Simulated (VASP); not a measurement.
# TlFe2Se2 (I4/mmm) in VASP: a series of runs

TlFe2Se2 is run at these levels: LDA; tasks: single point.

Everything below comes from runs of VASP 6.6.1. Logs are shortened: lines on timing, memory, paths and dates and some standing lists are left out, and cuts for length are marked.

## Step 1: The cell of the first run

It takes space group I4/mmm (No. 139, tetragonal). Conventional cell: a = 3.703 Å, b = 3.703 Å, c = 15.388 Å, α = 90.00°, β = 90.00°, γ = 90.00°. Within 4.5 Å of Tl (site symmetry 4/mmm) lie 8 Se at 3.42 Å and 4 Tl at 3.70 Å and 8 Fe at 4.27 Å. Within 3.3 Å of Fe (site symmetry -4m2) lie 4 Se at 2.48 Å and 4 Fe at 2.62 Å. Within 3.5 Å of Se (site symmetry 4mm) lie 4 Fe at 2.48 Å and 4 Tl at 3.42 Å.

## Step 2: Single point, LDA

Input file INCAR:

```
ALGO = Normal
EDIFF = 1E-7
ENCUT = 520
ISIF = 2
ISMEAR = -1
LASPH = T
LCHARG = T
LELF = T
LREAL = F
LVHAR = T
LWAVE = F
NBANDS = 28
NELM = 100
PREC = Accurate
SIGMA = 0.1
```

Input file KPOINTS:

```
k-points
0
Gamma
  6 6 6
```

Input file POSCAR:

```
TlFe2Se2
1.0
   -1.8513460000      1.8513460000      7.6942330000
    1.8513460000     -1.8513460000      7.6942330000
    1.8513460000      1.8513460000     -7.6942330000
Tl Fe Se
1 2 2
Direct
    0.0000000000      0.0000000000      0.0000000000
    0.7500000000      0.2500000000      0.5000000000
    0.2500000000      0.7500000000      0.5000000000
    0.6426950000      0.6426950000      0.0000000000
    0.3573050000      0.3573050000      0.0000000000
```

Potentials or basis: VASP PAW LDA potentials, release 64 (Tl_d, Fe, Se).

The run is started by

```
> cat potpaw_LDA.64/Tl_d/POTCAR potpaw_LDA.64/Fe/POTCAR potpaw_LDA.64/Se/POTCAR > POTCAR
> mpirun -np 1 vasp_std > vasp.out
```

OUTCAR:

```text
EDIFF = 1E-7
   ENCUT = 520
   ISIF = 2
   ISMEAR = -1
   LASPH = T
   LREAL = F
   NELM = 100
   PREC = Accurate

 ion  position               nearest neighbor table
   1  0.000  0.000  0.000-   5 3.42   4 3.42   4 3.42   4 3.42   4 3.42   5 3.42   5 3.42   5 3.42

   2  0.750  0.250  0.500-   4 2.48   5 2.48   5 2.48   4 2.48   3 2.62   3 2.62   3 2.62   3 2.62

   3  0.250  0.750  0.500-   4 2.48   5 2.48   5 2.48   4 2.48   2 2.62   2 2.62   2 2.62   2 2.62

   4  0.643  0.643  0.000-   2 2.48   3 2.48   3 2.48   2 2.48   1 3.42   1 3.42   1 3.42   1 3.42

   5  0.357  0.357  0.000-   2 2.48   3 2.48   3 2.48   2 2.48   1 3.42   1 3.42   1 3.42   1 3.42

  LATTYP: Found a body centered tetragonal cell.
 ALAT       =     3.7026920000
 C/A-ratio  =     4.1560210787

  Lattice vectors:

 A1 = (  -1.8513460000,   1.8513460000,   7.6942330000)
 A2 = (   1.8513460000,  -1.8513460000,   7.6942330000)
 A3 = (   1.8513460000,   1.8513460000,  -7.6942330000)

Analysis of symmetry for initial positions (statically):
=====================================================================
 Subroutine PRICEL returns:
 Original cell was already a primitive cell.

 Routine SETGRP: Setting up the symmetry group for a
 body centered tetragonal supercell.

 Subroutine GETGRP returns: Found 16 space group operations
 (whereof 16 operations were pure point group operations)
 out of a pool of 16 trial point group operations.

The static configuration has the point symmetry D_4h.

Analysis of symmetry for dynamics (positions and initial velocities):
=====================================================================
 Subroutine PRICEL returns:
 Original cell was already a primitive cell.

 Routine SETGRP: Setting up the symmetry group for a
 body centered tetragonal supercell.

 Subroutine GETGRP returns: Found 16 space group operations
 (whereof 16 operations were pure point group operations)
 out of a pool of 16 trial point group operations.

The dynamic configuration has the point symmetry D_4h.

 Subroutine INISYM returns: Found 16 space group operations
 (whereof 16 operations are pure point group operations),
 and found     1 'primitive' translations

----------------------------------------------------------------------------------------

                                     Primitive cell

  volume of cell :     105.4874

  direct lattice vectors                    reciprocal lattice vectors
    -1.851346000  1.851346000  7.694233000     0.000000000  0.270073773  0.064983735
     1.851346000 -1.851346000  7.694233000     0.270073773  0.000000000  0.064983735
     1.851346000  1.851346000 -7.694233000     0.270073773  0.270073773  0.000000000

  length of vectors
     8.127495646  8.127495646  8.127495646     0.277781801  0.277781801  0.381941993

  position of ions in fractional coordinates (direct lattice)
     0.000000000  0.000000000  0.000000000
     0.750000000  0.250000000  0.500000000
     0.250000000  0.750000000  0.500000000
     0.642695000  0.642695000  0.000000000
     0.357305000  0.357305000  0.000000000

  ion indices of the primitive-cell ions
   primitive index   ion index
                 1           1
                 2           2
                 3           3
                 4           4
                 5           5

----------------------------------------------------------------------------------------

 KPOINTS: k-points

Automatic generation of k-mesh.
 Grid dimensions read from file:
 generate k-points for:    6    6    6

 Generating k-lattice:

  Cartesian coordinates                     Fractional coordinates (reciprocal lattice)
     0.000000000  0.045012296  0.010830623     0.166666667  0.000000000  0.000000000
     0.045012296  0.000000000  0.010830623     0.000000000  0.166666667  0.000000000
     0.045012296  0.045012296  0.000000000     0.000000000  0.000000000  0.166666667

  Length of vectors
     0.046296967  0.046296967  0.063656999

  Shift w.r.t. Gamma in fractional coordinates (k-lattice)
     0.000000000  0.000000000  0.000000000

 Subroutine IBZKPT returns following result:
 ===========================================

 Found     30 irreducible k-points:

 Following reciprocal coordinates:
            Coordinates               Weight
  0.000000  0.000000  0.000000      1.000000
  0.166667  0.000000 -0.000000      8.000000
  0.333333  0.000000  0.000000      8.000000
  0.500000  0.000000  0.000000      4.000000
  0.166667  0.166667  0.000000      8.000000
  0.333333  0.166667  0.000000     16.000000
[... 16 lines left out ...]
 -0.333333 -0.333333  0.166667      8.000000
 -0.166667 -0.333333  0.166667      8.000000
 [... further k-points ...]
   k-points           NKPTS =     30   k-points in BZ     NKDIM =     30   number of bands    NBANDS=     28
   number of dos      NEDOS =    301   number of ions     NIONS =      5
   total plane-waves  NPLWV = 216000
   dimension x,y,z NGX =    60 NGY =   60 NGZ =   60
   dimension x,y,z NGXF=   120 NGYF=  120 NGZF=  120
   ions per type =               1   2   2
   NGX,Y,Z   is equivalent  to a cutoff of  12.27, 12.27, 12.27 a.u.
   NGXF,Y,Z  is equivalent  to a cutoff of  24.55, 24.55, 24.55 a.u.
 SYSTEM =  unknown system
   PREC   = accura    normal or accurate (medium, high low for compatibility)
   ISTART =      0    job   : 0-new  1-cont  2-samecut
   ICHARG =      2    charge: 1-file 2-atom 10-const
   ISPIN  =      1    spin polarized calculation?
   LNONCOLLINEAR =      F non collinear calculations
   LSORBIT =      F    spin-orbit coupling
   LASPH  =      T    aspherical Exc in radial PAW
   ENCUT  =  520.0 eV  38.22 Ry    6.18 a.u.  15.11 15.11 15.11*2*pi/ulx,y,z
   NELM   =    100;   NELMIN=  2; NELMDL= -5     # of ELM steps
   EDIFF  = 0.1E-06   stopping-criterion for ELM
   LREAL  =      F    real-space projection
   EDIFFG = 0.1E-05   stopping-criterion for IOM
   NSW    =      0    number of steps for IOM
   IBRION =     -1    ionic relax: 0-MD 1-quasi-New 2-CG
   NFREE  =      0    steps in history (QN), initial steepest desc. (CG)
   ISIF   =      2    stress and relaxation
   ISYM   =      2    0-nonsym 1-usesym 2-fastsym
   POTIM  = 0.5000    time-step for ionic-motion
   TEBEG  =    0.0;   TEEND  =   0.0 temperature during run
   PSTRESS=    0.0 pullay stress
   NELECT =      41.0000    total number of electrons
   NUPDOWN=      -1.0000    fix difference up-down
   EMIN   =  10.00;   EMAX   =-10.00  energy-range for DOS
   EFERMI =   0.00;   METHOD = LEGACY
   ISMEAR =    -1;   SIGMA  =   0.10  broadening in eV -4-tet -1-fermi 0-gaus
   EFERMI_NEDOS =   21; number of points for ismear=-14 and -15
   IALGO  =     38    algorithm
   IMIX   =      4    mixing-type and parameters
     AMIX     =   0.40;   BMIX     =  1.00
     AMIX_MAG =   1.60;   BMIX_MAG =  1.00
  volume/ion in A,a.u.               =      21.10       142.37
  Fermi-wavevector in a.u.,A,eV,Ry     =   1.194729  2.257710 19.420637  1.427377
  Thomas-Fermi vector in A             =   2.330712
   LORBIT       =      0    0 simple, 1 ext, 2 COOP (PROOUT), +10 PAW based schemes
   GGA     = CA    functional components
   LHFCALC =     F    Hartree Fock is set to
   AEXX    =    0.0000 exact exchange contribution
   IVDW    =     0    specifies the selected vdW correction
   LEPSILON=     F    determine dielectric tensor
   LRPA    =     F    only Hartree local field effects (RPA)
 non-spin polarized calculation
  energy-cutoff  :      520.00
  volume of cell :      105.49
 maximum number of plane-waves:      2860
   NGX = 31   NGY = 31   NGZ = 31

 number of electron      40.9999991 magnetization

 Free energy of the ion-electron system (eV)
  ---------------------------------------------------
  ext. energy  EPLUGINS =         0.00000000
  ---------------------------------------------------
  free energy    TOTEN  =       -29.84699324 eV

  energy without entropy =      -29.57034127  energy(sigma->0) =      -29.70866726

 E-fermi :   4.8586     XC(G=0): -10.5501

 val. band max:        4.8569887195   @ k =  -0.3333   0.5000   0.1667
 cond. band min:       4.8665512518   @ k =  -0.3333   0.3333   0.3333
 fundamental gap:      0.0095625324
 Fermi energy:         4.8585750380

 k-point     1 :       0.0000    0.0000    0.0000
  band No.  band energies     occupation
      1      -9.5673      2.00000
      2      -8.9729      2.00000
      3      -7.0372      2.00000
      4      -6.9112      2.00000
      5      -6.7838      2.00000
      6      -6.7838      2.00000
[... 20 lines left out ...]
     27      10.1584      0.00000
     28      10.3441      0.00000

 k-point     2 :       0.1667    0.0000   -0.0000
  band No.  band energies     occupation
      1      -9.4235      2.00000
      2      -8.9219      2.00000
      3      -6.9980      2.00000
      4      -6.8770      2.00000
      5      -6.7898      2.00000
      6      -6.7795      2.00000
[... 20 lines left out ...]
     27       9.8504      0.00000
     28      10.2864      0.00000

 k-point     3 :       0.3333    0.0000    0.0000
  band No.  band energies     occupation
      1      -9.0917      2.00000
      2      -8.8257      2.00000
      3      -6.9590      2.00000
      4      -6.7968      2.00000
      5      -6.7903      2.00000
      6      -6.7758      2.00000
[... 20 lines left out ...]
     27       9.9490      0.00000
     28      10.5127      0.00000

 k-point     4 :       0.5000    0.0000    0.0000
  band No.  band energies     occupation
      1      -8.8485      2.00000
      2      -8.8305      2.00000
      3      -6.9483      2.00000
      4      -6.8144      2.00000
      5      -6.7975      2.00000
      6      -6.7668      2.00000
[... 578 lines left out ...]
     27       9.4165      0.00000
     28      10.3130      0.00000

 k-point    23 :      -0.3333   -0.3333    0.1667
  band No.  band energies     occupation
      1      -9.2464      2.00000
      2      -8.9117      2.00000
      3      -6.9396      2.00000
      4      -6.8621      2.00000
      5      -6.8121      2.00000
      6      -6.7788      2.00000
[... 20 lines left out ...]
     27       8.7292      0.00000
     28      10.2356      0.00000

 k-point    24 :      -0.1667   -0.3333    0.1667
  band No.  band energies     occupation
      1      -9.3900      2.00000
      2      -8.9640      2.00000
      3      -6.9980      2.00000
      4      -6.8770      2.00000
      5      -6.7938      2.00000
      6      -6.7796      2.00000
[... 20 lines left out ...]
     27       9.8254      0.00000
     28      10.0854      0.00000

 [... further k-points ...]

------------------------ aborting loop because EDIFF is reached ----------------------------------------

  FORCE on cell =-STRESS in cart. coord.  units (eV):
  Direction    XX          YY          ZZ          XY          YZ          ZX
  --------------------------------------------------------------------------------------
  -------------------------------------------------------------------------------------
  Total       -7.9244608     -7.9244608    -11.5664799      0.0000000      0.0000000      0.0000000
  in kB     -120.3593388   -120.3593388   -175.6755326      0.0000000      0.0000000      0.0000000
  external PRESSURE =    -138.7980701 kB  Pullay stress =       0.0000000 kB

 VOLUME and BASIS-vectors are now :
 -----------------------------------------------------------------------------
  energy-cutoff  :      520.00
  volume of cell :      105.49
      direct lattice vectors                 reciprocal lattice vectors
    -1.851346000  1.851346000  7.694233000     0.000000000  0.270073773  0.064983735
     1.851346000 -1.851346000  7.694233000     0.270073773  0.000000000  0.064983735
     1.851346000  1.851346000 -7.694233000     0.270073773  0.270073773  0.000000000

 POSITION                                       TOTAL-FORCE (eV/Angst)
 -----------------------------------------------------------------------------------
      0.00000      0.00000      0.00000         0.000000      0.000000      0.000000
     -0.00000      1.85135      3.84712         0.000000      0.000000      0.000000
      1.85135     -0.00000      3.84712         0.000000      0.000000      0.000000
      0.00000      0.00000      9.89009         0.000000      0.000000      2.861425
      0.00000      0.00000      5.49838        -0.000000     -0.000000     -2.861425
 -----------------------------------------------------------------------------------
    total drift:                               -0.000000     -0.000000      0.000000

  FREE ENERGIE OF THE ION-ELECTRON SYSTEM (eV)
  ---------------------------------------------------
  free  energy   TOTEN  =       -29.8469932429 eV

  energy  without entropy=      -29.5703412705  energy(sigma->0) =      -29.70866726
```

Run time: 3.4 min. Hardware: 1 thread of Intel Xeon Platinum 8559C (Emerald Rapids), shared host; peak memory 0.42 GiB.

Results:

```yaml
Free_energy: -29.8470 eV
Pressure: -13.9 GPa
Largest_force: 2.861 eV/Å
Band_gap_on_the_k_mesh: zero (an odd number of electrons rules out a gap without spin polarisation)
```

Forces on the atoms (eV/Å):
```
Tl   0.000  0.000  0.000
Fe   0.000  0.000  0.000
Fe   0.000  0.000  0.000
Se   0.000  0.000  2.861
Se   0.000  0.000 -2.861
```

Caveat: the cell stands under tension; spin-orbit coupling is left out, which moves the levels of the heavy elements; the run has no spin polarisation; forces of over 1 eV/Å act on the atoms, so gaps and moduli don't describe the material at rest.

## Step 3: Single point, LDA

Input file INCAR:

```
SYSTEM = TlFe2Se2
PREC = Accurate
ENCUT = 520
EDIFF = 1E-6
ISMEAR = 0
SIGMA = 0.08
LREAL = .False.
LASPH = .True.
NELM = 60
ALGO = Normal
ISIF = 2
LWAVE = .False.
LCHARG = .True.
GGA = CA
LELF = .True.
LVHAR = .True.
NBANDS = 28
```

Input file KPOINTS:

```
Automatic mesh
0
Gamma
  12 12 12
  0 0 0
```

Input file POSCAR:

```
TlFe2Se2
1.0
   -7.6942330000      0.0000000000      2.6181986200
   -7.6942330000      0.0000000000     -2.6181986200
    7.6942330000     -2.6181986200      0.0000000000
Tl Fe Se
1 2 2
Direct
    0.0000000000      0.0000000000      0.0000000000
    0.7500000000      0.2500000000      0.5000000000
    0.2500000000      0.7500000000      0.5000000000
    0.6648256000      0.6648256000      0.0000000000
    0.3351744000      0.3351744000      0.0000000000
```

Potentials or basis: VASP PAW LDA potentials, release 64 (Tl_d, Fe, Se).

The run is started by

```
> cat potpaw_LDA.64/Tl_d/POTCAR potpaw_LDA.64/Fe/POTCAR potpaw_LDA.64/Se/POTCAR > POTCAR
> mpirun -np 1 vasp_std > vasp.out
```

It took 19 min on 1 thread of Intel Xeon Platinum 8559C (Emerald Rapids), shared host; peak memory 0.73 GiB.

Results (log left out):

```
Free energy            : -30.8932 eV
Pressure               : -3.5 GPa
Largest force          : 0.096 eV/Å
Band gap on the k mesh : zero (an odd number of electrons rules out a gap without spin polarisation)
```

Forces in eV/Å, atoms in the order of the input:
```
Tl   0.000  0.000  0.000
Fe   0.000  0.000  0.000
Fe   0.000  0.000  0.000
Se   0.096  0.000  0.000
Se  -0.096  0.000  0.000
```

Stress tensor (GPa, compression positive):
```
-3.57  0.00  0.00
 0.00 -3.47  0.00
 0.00  0.00 -3.47
```

Levels at points of the mesh, in eV from the Fermi level:
```csv
k point,band 18,band 19,band 20,band 21,band 22,band 23
"(0.00, 0.00, 0.00)",-0.03,0.10,0.10,0.12,0.78,1.99
"(0.50, 0.00, 0.00)",-1.28,-1.10,-0.93,-0.20,0.87,1.24
"(0.50, 0.50, 0.00)",-1.98,-0.97,-0.68,-0.40,-0.40,0.05
"(0.50, 0.50, 0.50)",-0.03,0.07,0.07,0.78,0.80,0.91
```

Caveat: the cell stands under tension; spin-orbit coupling is left out, which moves the levels of the heavy elements; the run has no spin polarisation.
